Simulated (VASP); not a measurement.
# Dynamics of CoSn at finite temperature

Wanted: temperature, pressure and structure of CoSn along a short trajectory. The start is a computed cell from the Materials Project.

Method: PBE, spin-polarised from a ferromagnetic start; plane waves and PAW (Sn, Co), in VASP 6.6.1.

Most raw output is cut from this account.

**1. The structure**

Symmetry: P6/mmm, No. 191, hexagonal system. The conventional cell has a = 5.246 Å, b = 5.246 Å, c = 4.188 Å, α = 90.00°, β = 90.00°, γ = 120.00°. Nearest to Sn lie 6 Co at 2.62 Å. Nearest to Sn lie 6 Co at 2.58 Å. Co has 6 Sn at 2.58 to 2.62 Å and 4 Co at 2.62 Å nearest. Farther neighbours are not listed.

Structure file:

```cif
data_structure
_symmetry_space_group_name_H-M 'P 1'
_symmetry_Int_Tables_number 1
_cell_length_a 5.2460
_cell_length_b 5.2460
_cell_length_c 4.1876
_cell_angle_alpha 90.000
_cell_angle_beta 90.000
_cell_angle_gamma 120.000
_cell_volume 99.81
loop_
_atom_site_label
_atom_site_type_symbol
_atom_site_fract_x
_atom_site_fract_y
_atom_site_fract_z
_atom_site_occupancy
Sn1 Sn 0.00000 0.00000 0.00000 1
Sn2 Sn 0.33333 0.66667 0.50000 1
Sn3 Sn 0.66667 0.33333 0.50000 1
Co4 Co 0.50000 0.00000 0.00000 1
Co5 Co 0.50000 0.50000 0.00000 1
Co6 Co 0.00000 0.50000 0.00000 1
```

**2. Relax the host**

The later steps need the crystal at this functional's own lattice; a raised cutoff keeps the stress reliable while the cell changes.

File INCAR:

```
SYSTEM = CoSn
PREC = Accurate
ENCUT = 350
EDIFF = 1E-06
NELM = 120
ISMEAR = 1
SIGMA = 0.15
LREAL = .FALSE.
ALGO = Normal
GGA = PE
NBANDS = 32
ISPIN = 2
MAGMOM = 0 0 0 2 2 2
LASPH = .TRUE.
LMAXMIX = 4
LORBIT = 11
LWAVE = .FALSE.
LCHARG = .FALSE.
KPAR = 4
IBRION = 2
NSW = 40
ISIF = 3
EDIFFG = -0.02
POTIM = 0.4
```

File POSCAR:

```
CoSn
1.0
    5.2460399276      0.0000000000      0.0000000000
   -2.6230199638      4.5432038466      0.0000000000
    0.0000000000      0.0000000000      4.1875903000
Sn Co
3 3
Direct
    0.0000000000      0.0000000000      0.0000000000
    0.3333333333      0.6666666667      0.5000000000
    0.6666666667      0.3333333333      0.5000000000
    0.5000000000      0.0000000000      0.0000000000
    0.5000000000      0.5000000000      0.0000000000
    0.0000000000      0.5000000000      0.0000000000
```

File KPOINTS:

```
Automatic mesh
0
Gamma
5 5 6
0 0 0
```

PAW data sets: Sn and Co (PBE family, release 64).

Started as:

```
$ mpirun -np 4 vasp_std
```

Elapsed: 48 s, on 4 MPI ranks of Intel Xeon Platinum 8488C (Sapphire Rapids), shared host; peak memory 0.92 GiB.

The moments of the start collapse, so the state is non-magnetic; other starts or orders were not tried. The k-mesh is coarse for a metal. The data set Sn keeps the semicore shell frozen, which is cheaper and a little less accurate. The run keeps the 24 symmetry operations of its start, so it cannot find a distortion of lower symmetry.

Step by step:

| step | energy less that of the first step (eV) | largest force (eV/Å) | pressure (GPa) | volume (Å³) |
| --- | --- | --- | --- | --- |
| 1 | 0.0000 | 0.0000 | 3.48 | 99.81 |
| 2 | -0.0173 | 0.0000 | -1.91 | 104.04 |
| 3 | -0.0275 | 0.0000 | 0.08 | 102.40 |

| conventional cell, symmetrised | before | after | change |
| --- | --- | --- | --- |
| a (Å) | 5.246 | 5.291 | +0.9 % |
| b (Å) | 5.246 | 5.291 | +0.9 % |
| c (Å) | 4.188 | 4.223 | +0.8 % |
| volume (Å³/atom) | 16.63 | 17.07 | +2.6 % |

Final coordinates:

```cif
data_structure
_symmetry_space_group_name_H-M 'P 1'
_symmetry_Int_Tables_number 1
_cell_length_a 5.2912
_cell_length_b 5.2912
_cell_length_c 4.2232
_cell_angle_alpha 90.000
_cell_angle_beta 90.000
_cell_angle_gamma 120.000
_cell_volume 102.40
loop_
_atom_site_label
_atom_site_type_symbol
_atom_site_fract_x
_atom_site_fract_y
_atom_site_fract_z
_atom_site_occupancy
Sn1 Sn 0.00000 0.00000 0.00000 1
Sn2 Sn 0.33333 0.66667 0.50000 1
Sn3 Sn 0.66667 0.33333 0.50000 1
Co4 Co 0.50000 0.00000 0.00000 1
Co5 Co 0.50000 0.50000 0.00000 1
Co6 Co 0.00000 0.50000 0.00000 1
```

Numbers from this step:

- electronic cycles: 33
- electrons: 39
- free energy (TOTEN): -33.23 eV
- energy at zero smearing: -33.24 eV
- Fermi energy: 7.652 eV
- metallic: yes

The spin moment in the PAW sphere vanishes on all atoms.

The run ended after 3 ionic steps, 0.027 eV below its first step, once forces and stress met EDIFFG = -0.02.

**3. Molecular dynamics**

System of this step: CoSn. Symmetry: P6/mmm, No. 191, hexagonal system. The conventional cell has a = 5.291 Å, b = 5.291 Å, c = 4.223 Å, α = 90.00°, β = 90.00°, γ = 120.00°. Nearest to Sn lie 6 Co at 2.65 Å. Sn has 6 Co at 2.61 Å nearest. Nearest to Co lie 6 Sn at 2.61 to 2.65 Å and 4 Co at 2.65 Å. Nearest to Co lie 6 Sn at 2.61 to 2.65 Å and 4 Co at 2.65 Å. Farther neighbours are not listed.

Few k-points, a looser threshold and, at fixed cell, a modest cutoff make many steps affordable, at some cost in the accuracy of forces and more in that of pressure. The electronic smearing is set to the highest ionic temperature of the stage, and to no less than 300 K.

File INCAR:

```
SYSTEM = CoSn
PREC = Normal
ENCUT = 230
EDIFF = 1E-04
NELM = 120
ISMEAR = -1
SIGMA = 0.1034
LREAL = Auto
ALGO = Fast
GGA = PE
NBANDS = 128
ISPIN = 2
MAGMOM = 0 0 0 0 0 0 0 0 0 0 0 0 2 2 2 2 2 2 2 2 2 2 2 2
LASPH = .TRUE.
LMAXMIX = 4
LWAVE = .FALSE.
LCHARG = .FALSE.
NCORE = 4
IBRION = 0
NSW = 150
POTIM = 2
TEBEG = 1200
TEEND = 1200
ISYM = 0
ISIF = 2
NELMIN = 4
MAXMIX = 40
NBLOCK = 1
RANDOM_SEED = 551873 0 0
NWRITE = 1
MDALGO = 4
NHC_NCHAINS = 3
NHC_PERIOD = 40
```

File POSCAR:

```
CoSn
1.0
   -7.9368269652      4.5823291849      4.2231746991
    7.9368269652     -4.5823291849      4.2231746991
    2.6456089884      4.5823291849     -4.2231746991
Sn Co
12 12
Direct
    0.0000000000      0.0000000000      0.0000000000
    0.5000000000      0.5000000000      0.0000000000
    0.5000000000      0.0000000000      0.5000000000
    0.0000000000      0.5000000000      0.5000000000
    0.5833333333      0.4166666666      0.5000000000
    0.0833333334      0.9166666666      0.5000000000
    0.0833333333      0.4166666666      0.0000000000
    0.5833333334      0.9166666666      0.0000000000
    0.4166666667      0.5833333334      0.5000000000
    0.9166666666      0.0833333334      0.5000000000
    0.9166666666      0.5833333333      0.0000000000
    0.4166666666      0.0833333333      0.0000000000
    0.0000000000      0.2500000000      0.2500000000
    0.5000000000      0.7500000000      0.2500000000
    0.5000000000      0.2500000000      0.7500000000
    0.0000000000      0.7500000000      0.7500000000
    0.2500000000      0.2500000000      0.5000000000
    0.7500000000      0.7500000000      0.5000000000
    0.7500000000      0.2500000000      0.0000000000
    0.2500000000      0.7500000000      0.0000000000
    0.2500000000      0.0000000000      0.2500000000
    0.7500000000      0.5000000000      0.2500000000
    0.7500000000      0.0000000000      0.7500000000
    0.2500000000      0.5000000000      0.7500000000
```

File KPOINTS:

```
Automatic mesh
0
Gamma
2 2 2
0 0 0
```

Started as:

```
$ mpirun -np 4 vasp_std
```

Wall time 64 min (4 MPI ranks); peak memory 0.99 GiB.

The magnetic state follows from one typed start and may not be the lowest.

Rows from the run:

| time (fs) | T (K) | potential (meV/atom) |
| --- | --- | --- |
| 2.0 | 1200 | 0.0 |
| 22.0 | 772 | 53.5 |
| 42.0 | 304 | 114.2 |
| 62.0 | 489 | 97.9 |
| 82.0 | 630 | 93.1 |
| 102.0 | 672 | 98.4 |
| 122.0 | 931 | 76.3 |
| 142.0 | 882 | 93.1 |
| 160.0 | 776 | 115.5 |
| 180.0 | 832 | 120.5 |
| 200.0 | 1021 | 112.1 |
| 220.0 | 1100 | 118.7 |
| 240.0 | 1024 | 142.0 |
| 260.0 | 1164 | 138.6 |
| 280.0 | 1042 | 166.6 |
| 300.0 | 1166 | 163.8 |

Mean square displacement at the end: Sn 0.048 Å², Co 0.047 Å².

Positions (Å) and forces (eV/Å) at 300.0 fs:

```xyz
24
Lattice="-7.937 4.582 4.223 7.937 -4.582 4.223 2.646 4.582 -4.223" Properties=species:S:1:pos:R:3:forces:R:3 pbc="T T T"
Sn    0.092    0.123   -0.059   -1.661   -1.059    0.362
Sn    2.635    4.500   -0.146    0.659    0.219    0.485
Sn    5.070    0.143    4.255    1.848   -1.085   -0.019
Sn   -2.663    4.393    4.135    1.361    2.437    0.179
Sn    0.175    3.041    1.962   -1.132   -0.887    1.818
Sn    7.973   -1.598    2.140   -1.169    0.527   -2.040
Sn    2.633   -1.415    2.165    0.851   -1.094    0.122
Sn    2.528   -1.371    6.372    0.034   -1.263    0.395
Sn    2.477    1.429    2.202    1.373    0.720   -0.365
Sn   -5.354    6.346    2.193    1.327   -1.504   -2.288
Sn    0.258    5.803    2.094   -1.202    1.824    0.546
Sn   -2.735    1.628    2.122    0.128   -0.488   -0.470
Co    2.530   -0.014    0.129    1.051    0.188   -0.436
Co    2.635    0.140    4.537   -0.856   -0.524   -1.812
Co    0.073    4.402   -0.136   -0.678    1.850    0.594
Co    7.910   -0.005    0.068    0.070   -0.280   -0.212
Co    1.349    2.193   -0.150   -0.272    0.842    2.265
Co    1.479    2.414    4.291   -1.069    0.440   -0.608
Co   -3.793    2.439    4.427   -1.959   -2.310   -0.516
Co    6.571    2.252   -0.041    0.258    0.004    0.234
Co   -1.296    2.409    0.015   -1.122   -0.852   -0.032
Co   -1.382    2.044    4.193    1.789    1.313   -0.121
Co   -3.953    6.918    0.026   -0.108    0.182   -0.319
Co    4.030    2.083   -0.209    0.482    0.808    2.227
```

Numbers from this step:

| Property | Result |
| --- | --- |
| electronic cycles | 775 |
| electrons | 156 |
| moment of the cell, from the last line of the log | 0 μB |
| mean temperature over the second half | 1005 K |
| mean potential energy over the second half | -5.376 eV/atom |

Second half of the stage. Pair distribution g(r) against r; read off at these points:

| r (Å) | Sn-Sn | Sn-Co | Co-Co |
| --- | --- | --- | --- |
| 0.04 | 0 | 0 | 0 |
| 0.21 | 0 | 0 | 0 |
| 0.47 | 0 | 0 | 0 |
| 0.64 | 0 | 0 | 0 |
| 0.90 | 0 | 0 | 0 |
| 1.07 | 0 | 0 | 0 |
| 1.24 | 0 | 0 | 0 |
| 1.50 | 0 | 0 | 0 |
| 1.67 | 0 | 0 | 0 |
| 1.84 | 0 | 0 | 0 |
| 2.10 | 0 | 0 | 0 |
| 2.27 | 0 | 0.202 | 0.296 |
| 2.53 | 0 | 7.23 | 3.69 |
| 2.70 | 0.4 | 4.09 | 4.16 |
| 2.87 | 0.809 | 1.28 | 1.40 |
| 3.04 | 1.20 | 0.248 | 0.195 |
| 3.13 | 0.937 | 0.057 | 0 |
| 3.30 | 0.995 | 0 | 0 |
| 3.47 | 1.47 | 0 | 0 |
| 3.73 | 3.48 | 0 | 0 |
| 3.81 | 3.68 | 0 | 0.01 |
| 3.90 | 1.98 | 0 | 0.174 |
| 4.16 | 0.941 | 0.161 | 0.732 |
| 4.24 | 1.19 | 0.571 | 0.834 |
| 4.33 | 0.682 | 1.38 | 1.30 |
| 4.50 | 0.021 | 2.98 | 1.21 |
| 4.76 | 0.068 | 1.85 | 1.79 |
| 4.93 | 0.343 | 1.34 | 2.36 |
| 5.10 | 1.89 | 0.895 | 2.32 |
| 5.36 | 1.43 | 0.148 | 1.26 |
| 5.53 | 0.909 | 0.296 | 0.564 |
| 5.79 | 0.104 | 1.17 | 0.137 |
| 5.96 | 0.239 | 1.36 | 0.399 |

From every step, with the plain mean of all displacements taken off; figures from the saved frames alone differ a little. Table of mean square displacement by time:

| time (fs) | Sn (Å²) | Co (Å²) |
| --- | --- | --- |
| 10 | 0.0028 | 0.0039 |
| 20 | 0.0102 | 0.0135 |
| 30 | 0.0197 | 0.0241 |
| 40 | 0.0285 | 0.0312 |
| 50 | 0.0349 | 0.0336 |
| 60 | 0.0383 | 0.0333 |
| 70 | 0.0394 | 0.0328 |
| 80 | 0.039 | 0.033 |
| 90 | 0.0378 | 0.0329 |
| 100 | 0.0361 | 0.0309 |
| 110 | 0.0343 | 0.0271 |
| 120 | 0.0331 | 0.0237 |
| 130 | 0.0328 | 0.0234 |
| 140 | 0.0335 | 0.0265 |
| 150 | 0.0346 | 0.0313 |
| 160 | 0.0355 | 0.0358 |
| 170 | 0.0362 | 0.0391 |
| 180 | 0.0365 | 0.0414 |
| 190 | 0.0362 | 0.0435 |
| 200 | 0.0355 | 0.0466 |
| 210 | 0.0348 | 0.0515 |
| 220 | 0.0352 | 0.0574 |
| 230 | 0.0374 | 0.0611 |
| 240 | 0.0415 | 0.0593 |
| 250 | 0.047 | 0.0525 |
| 260 | 0.0524 | 0.0454 |
| 270 | 0.056 | 0.0421 |
| 280 | 0.0564 | 0.0427 |
| 290 | 0.0531 | 0.0449 |

**4. What came out**

| Quantity | Value |
| --- | --- |
| stage 1 (nhc, 1200 to 1200 K) | mean temperature over the second half 1005 K |

What this shows: Over the second half of the last stage the temperature averages 1005 K, against a target of 1200 K at its end. The stage lasts 298 fs, and over its second half the mean square displacements average 0.042 Å² for Sn and 0.047 Å² for Co. The run is short and the cell small, so averages carry sampling noise and a crystal can overheat past its melting point. The potential energy still drifts in the second half, so the structure has not settled and the averages are not those of equilibrium. Pair distances beyond half the cell's width count periodic images.

[Lines on the potential files, build, host, timing and source positions are cut from VASP's logs without a mark.]

[Logs are printed without paths, hosts, clocks, repeated set-up lines and the standing remarks that a program may print on its own settings, such as how far it seeks lower states.]

[Hosts, paths, dates, database ids (printed as entryN), source tags and the programs' standing remarks are cut or masked in the printed files.]

[Runs that stopped without an error message from VASP are left out.]
